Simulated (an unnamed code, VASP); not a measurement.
**Ta2O5 in two plane-wave programs**

One calculation is typed for both programs; each brings its own data sets. How far apart do they land? The cell is taken from a series of runs on this material, whose earlier steps may have relaxed, scaled, displaced or heated it; both programs get it as it stands.

Main program and level: unnamed code; plane waves, with VASP 6.6.1 beside it; HSE06.

**1. The structure**

The structure is orthorhombic, space group Pbam (No. 55). The conventional cell has a = 5.998 Å, b = 10.407 Å, c = 3.682 Å, α = 90.00°, β = 90.00°, γ = 90.00°. Nearest to Ta lie 5 O at 1.81 to 2.02 Å. O has 2 Ta at 1.92 Å nearest. Nearest to O lie 2 Ta at 1.81 to 2.02 Å. Nearest to O lie 2 Ta at 1.89 Å. Farther neighbours and most contacts between anions are not listed.

As a file:

```
Ta O
1.0
     5.99826    0.00000    0.00000
     0.00000   10.40700    0.00000
     0.00000    0.00000    3.68188
Ta O
4 10
Direct
  0.19548 0.85718 0.50000
  0.80452 0.14282 0.50000
  0.69548 0.64282 0.50000
  0.30452 0.35718 0.50000
  0.26337 0.89107 0.00000
  0.73663 0.10893 0.00000
  0.76337 0.60893 0.00000
  0.23663 0.39107 0.00000
  0.50069 0.77556 0.50000
  0.49931 0.22444 0.50000
  0.00069 0.72444 0.50000
  0.99931 0.27556 0.50000
  0.00000 0.00000 0.50000
  0.50000 0.50000 0.50000
```

**2. VASP: single point, HSE06**

A single point takes one fixed geometry, so differences don't come from the geometry; what else differs is listed under the comparison.

Lines of VASP's logs that name or quote its potential files are left out.

The run reads the wave functions of an earlier VASP run, which isn't shown here.

INCAR reads:

```
SYSTEM = Ta2O5
PREC = Accurate
ENCUT = 520
EDIFF = 1E-06
NELM = 100
ISMEAR = 0
SIGMA = 0.01
LREAL = .FALSE.
ALGO = Normal
LHFCALC = .TRUE.
AEXX = 0.25
GGA = PE
HFSCREEN = 0.208
LASPH = .TRUE.
NBANDS = 66
PRECFOCK = Fast
LORBIT = 11
LWAVE = .FALSE.
LCHARG = .FALSE.
ISIF = 2
```

POSCAR reads:

```
Ta2O5
1.0
    5.9982650000      0.0000000000      0.0000000000
    0.0000000000     10.4070030000      0.0000000000
    0.0000000000      0.0000000000      3.6818830000
Ta O
4 10
Direct
    0.1954846875      0.8571782369      0.5000000000
    0.8045153125      0.1428217631      0.5000000000
    0.6954846875      0.6428217631      0.5000000000
    0.3045153125      0.3571782369      0.5000000000
    0.2633727839      0.8910652285      0.0000000000
    0.7366272161      0.1089347715      0.0000000000
    0.7633727839      0.6089347715      0.0000000000
    0.2366272161      0.3910652285      0.0000000000
    0.5006906004      0.7755618602      0.5000000000
    0.4993093996      0.2244381398      0.5000000000
    0.0006906004      0.7244381398      0.5000000000
    0.9993093996      0.2755618602      0.5000000000
    0.0000000000      0.0000000000      0.5000000000
    0.5000000000      0.5000000000      0.5000000000
```

KPOINTS reads:

```
Automatic mesh
0
Gamma
2 2 4
0 0 0
```

The projector-augmented-wave data sets are Ta_pv and O (PBE family, release 64).

The run is started by

```bash
> export OMP_NUM_THREADS=3
> mpirun -np 1 vasp_std
```

Numbers of over 12 decimals in the logs are rounded to 6 here.

The log of the run:

```text
[banner, memory and clock lines left out]
running    1 mpi-ranks, on    1 nodes
 distrk:  each k-point on    1 cores,    1 groups
 distr:  one band on    1 cores,    1 groups
 Offloading initialized ...    1 GPUs detected
 POSCAR found type information on POSCAR TaO
 POSCAR found :  2 types and      14 ions
 LDA part: xc-table for (Slater+PW92), standard interpolation
 found WAVECAR, reading the header
 POSCAR, INCAR and KPOINTS ok, starting setup
 FFT: planning ... GRIDC
 FFT: planning ... GRID_SOFT
 FFT: planning ... GRID
 reading WAVECAR
 the WAVECAR file was read successfully
 initial charge from wavefunction
 entering main loop
       N       E                     dE             d eps       ncg     rms          rms(c)
DAV:   1    -0.164034295166E+03   -0.16403E+03   -0.30148E+00  1730   0.960E+00    0.509E+00
DAV:   2    -0.163950941588E+03    0.83354E-01   -0.43561E-01  1774   0.400E+00    0.246E+00
DAV:   3    -0.163939577155E+03    0.11364E-01   -0.90706E-02  1892   0.143E+00    0.108E+00
DAV:   4    -0.163935934241E+03    0.36429E-02   -0.11754E-02  1876   0.506E-01    0.546E-01
DAV:   5    -0.163934873737E+03    0.10605E-02   -0.46544E-03  1780   0.274E-01    0.273E-01
DAV:   6    -0.163934744217E+03    0.12952E-03   -0.30351E-04  1882   0.892E-02    0.140E-01
DAV:   7    -0.163934681197E+03    0.63020E-04   -0.93360E-05  1916   0.463E-02    0.766E-02
DAV:   8    -0.163934675892E+03    0.53047E-05   -0.20986E-05  1910   0.230E-02    0.456E-02
DAV:   9    -0.163934675161E+03    0.73137E-06   -0.56061E-06  1704   0.136E-02
   1 F= -.16393468E+03 E0= -.16393468E+03  d E =-.234330E-74
```

Hardware: 1 × NVIDIA H100 80GB HBM3 (shared with other runs) with 1 MPI rank × 3 threads of AMD EPYC 7R13 (Zen 3), shared host.

From OUTCAR (step 2):

```text
ion  position               nearest neighbor table
   1  0.195  0.857  0.500-  11 1.81  13 1.89   5 1.92   5 1.92   9 2.02
   2  0.805  0.143  0.500-  12 1.81  13 1.89   6 1.92   6 1.92  10 2.02
   3  0.695  0.643  0.500-   9 1.81  14 1.89   7 1.92   7 1.92  11 2.02
   4  0.305  0.357  0.500-  10 1.81  14 1.89   8 1.92   8 1.92  12 2.02
   5  0.263  0.891  0.000-   1 1.92   1 1.92
   6  0.737  0.109  0.000-   2 1.92   2 1.92
   7  0.763  0.609  0.000-   3 1.92   3 1.92
   8  0.237  0.391  0.000-   4 1.92   4 1.92
   9  0.501  0.776  0.500-   3 1.81   1 2.02
  10  0.499  0.224  0.500-   4 1.81   2 2.02
  11  0.001  0.724  0.500-   1 1.81   3 2.02
  12  0.999  0.276  0.500-   2 1.81   4 2.02
  13  0.000  0.000  0.500-   1 1.89   2 1.89
  14  0.500  0.500  0.500-   3 1.89   4 1.89

  LATTYP: Found a simple orthorhombic cell.
 ALAT       =     3.6818830000
 B/A-ratio  =     1.6291297143
 C/A-ratio  =     2.8265436463

 Subroutine GETGRP returns: Found  8 space group operations
 (whereof  4 operations were pure point group operations)

The static configuration has the point symmetry C_2h.
 The point group associated with its full space group is D_2h.

 Found     12 irreducible k-points:

   k-points           NKPTS =     12   k-points in BZ     NKDIM =     16   number of bands    NBANDS=     66

   dimension x,y,z NGX =    48 NGY =   80 NGZ =   28
   dimension x,y,z NGXF=    96 NGYF=  160 NGZF=   56

   ENCUT  =  520.0 eV  38.22 Ry    6.18 a.u.  11.15 19.35  6.85*2*pi/ulx,y,z

   NELECT =     104.0000    total number of electrons

 k-points in reciprocal lattice and weights: Automatic mesh
   0.00000000  0.00000000  0.00000000       0.063
   0.50000000  0.00000000  0.00000000       0.063
   0.00000000  0.50000000  0.00000000       0.063
   0.50000000  0.50000000  0.00000000       0.063
   0.00000000  0.00000000  0.25000000       0.125
   0.50000000  0.00000000  0.25000000       0.125
   0.00000000  0.50000000  0.25000000       0.125
   0.50000000  0.50000000  0.25000000       0.125
   0.00000000  0.00000000  0.50000000       0.063
   0.50000000  0.00000000  0.50000000       0.063
   0.00000000  0.50000000  0.50000000       0.063
   0.50000000  0.50000000  0.50000000       0.063

  exchange ACFDT corr.  =         0.00000000  see jH, gK, PRB 81, 115126

 average (electrostatic) potential at core
       1 -38.1495       2 -38.1495       3 -38.1495       4 -38.1495       5 -67.6696
       6 -67.6696       7 -67.6696       8 -67.6696       9 -68.3560      10 -68.3560
      11 -68.3560      12 -68.3560      13 -67.9548      14 -67.9548

 E-fermi :  -1.0850

 k-point     1 :       0.0000    0.0000    0.0000
  band No.  band energies     occupation
    ...
     48      -2.5751      2.00000
     49      -2.4284      2.00000
     50      -2.1791      2.00000
     51      -2.1006      2.00000
     52      -2.0425      2.00000
     53       3.0387      0.00000
     54       3.5504      0.00000
     55       3.6153      0.00000
     56       4.2780      0.00000
     57       4.6401      0.00000
    ...

 k-point     2 :       0.5000    0.0000    0.0000
  band No.  band energies     occupation
    ...
     48      -2.6606      2.00000
     49      -2.5791      2.00000
     50      -2.5791      2.00000
     51      -2.1253      2.00000
     52      -2.1253      2.00000
     53       3.3219      0.00000
     54       3.3219      0.00000
     55       4.7441      0.00000
     56       4.7441      0.00000
     57       4.9985      0.00000
    ...

 k-point     3 :       0.0000    0.5000    0.0000
  band No.  band energies     occupation
    ...
     48      -2.6295      2.00000
     49      -2.2368      2.00000
     50      -2.2368      2.00000
     51      -2.1310      2.00000
     52      -2.1310      2.00000
     53       3.2462      0.00000
     54       3.2462      0.00000
     55       4.1819      0.00000
     56       4.1819      0.00000
     57       5.0377      0.00000
    ...

  Total        3.8514422      5.0400826      1.7978776      0.0000000      0.0000000      0.0000000
  in kB       26.8480444     35.1339458     12.5328370      0.0000000      0.0000000      0.0000000
  external PRESSURE =      24.8382757 kB  Pullay stress =       0.0000000 kB

  energy-cutoff  :      520.00
  volume of cell :      229.84
      direct lattice vectors                 reciprocal lattice vectors
     5.998265000  0.000000000  0.000000000     0.166714875  0.000000000  0.000000000
     0.000000000 10.407003000  0.000000000     0.000000000  0.096089143  0.000000000
     0.000000000  0.000000000  3.681883000     0.000000000  0.000000000  0.271600157

 POSITION                                       TOTAL-FORCE (eV/Angst)
 -----------------------------------------------------------------------------------
      1.17257      8.92066      1.84094        -0.033308      0.061304      0.000000
      4.82570      1.48635      1.84094         0.033308     -0.061304      0.000000
      4.17170      6.68985      1.84094        -0.033308     -0.061304      0.000000
      1.82656      3.71715      1.84094         0.033308      0.061304      0.000000
      1.57978      9.27332      0.00000         0.068629      0.075815      0.000000
      4.41849      1.13368      0.00000        -0.068629     -0.075815      0.000000
      4.57891      6.33719      0.00000         0.068629     -0.075815     -0.000000
      1.41935      4.06982      0.00000        -0.068629      0.075815      0.000000
      3.00327      8.07127      1.84094         0.122874      0.054145      0.000000
      2.99499      2.33573      1.84094        -0.122874     -0.054145      0.000000
      0.00414      7.53923      1.84094         0.122874     -0.054145      0.000000
      5.99412      2.86777      1.84094        -0.122874      0.054145      0.000000
      0.00000      0.00000      1.84094         0.000000      0.000000      0.000000
      2.99913      5.20350      1.84094         0.000000      0.000000      0.000000
 -----------------------------------------------------------------------------------
    total drift:                               -0.000004      0.000001     -0.000010

  FREE ENERGIE OF THE ION-ELECTRON SYSTEM (eV)
  ---------------------------------------------------
  free  energy   TOTEN  =      -163.9346751610 eV

  energy  without entropy=     -163.9346751610  energy(sigma->0) =     -163.93467516

 total charge
# of ion       s       p       d       tot
------------------------------------------
    1        0.378   6.374   2.170   8.922
    2        0.378   6.374   2.170   8.922
    3        0.378   6.374   2.170   8.922
    4        0.378   6.374   2.170   8.922
    5        1.574   3.567   0.000   5.142
    6        1.574   3.567   0.000   5.142
    7        1.574   3.567   0.000   5.142
    8        1.574   3.567   0.000   5.142
    9        1.577   3.567   0.000   5.144
   10        1.577   3.567   0.000   5.144
   11        1.577   3.567   0.000   5.144
   12        1.577   3.567   0.000   5.144
   13        1.575   3.587   0.000   5.161
   14        1.575   3.587   0.000   5.161
--------------------------------------------------
tot         17.268  61.204   8.679  87.152

[... 3 further parts left out ...]
```

The run ends at a pressure of 2.48 GPa, with forces up to 0.13 eV/Å.

(Part 1 of 2 ends here.)

[Lines on the potential files, build, host, timing and source positions are cut from VASP's logs without a mark.]

[Logs are printed without paths, hosts, clocks, repeated set-up lines and the standing remarks that a program may print on its own settings, such as how far it seeks lower states.]

[Hosts, paths, dates, database ids (printed as entryN), source tags and the programs' standing remarks are cut or masked in the printed files.]

[VASP runs that did not converge can be left out without a line of their own.]
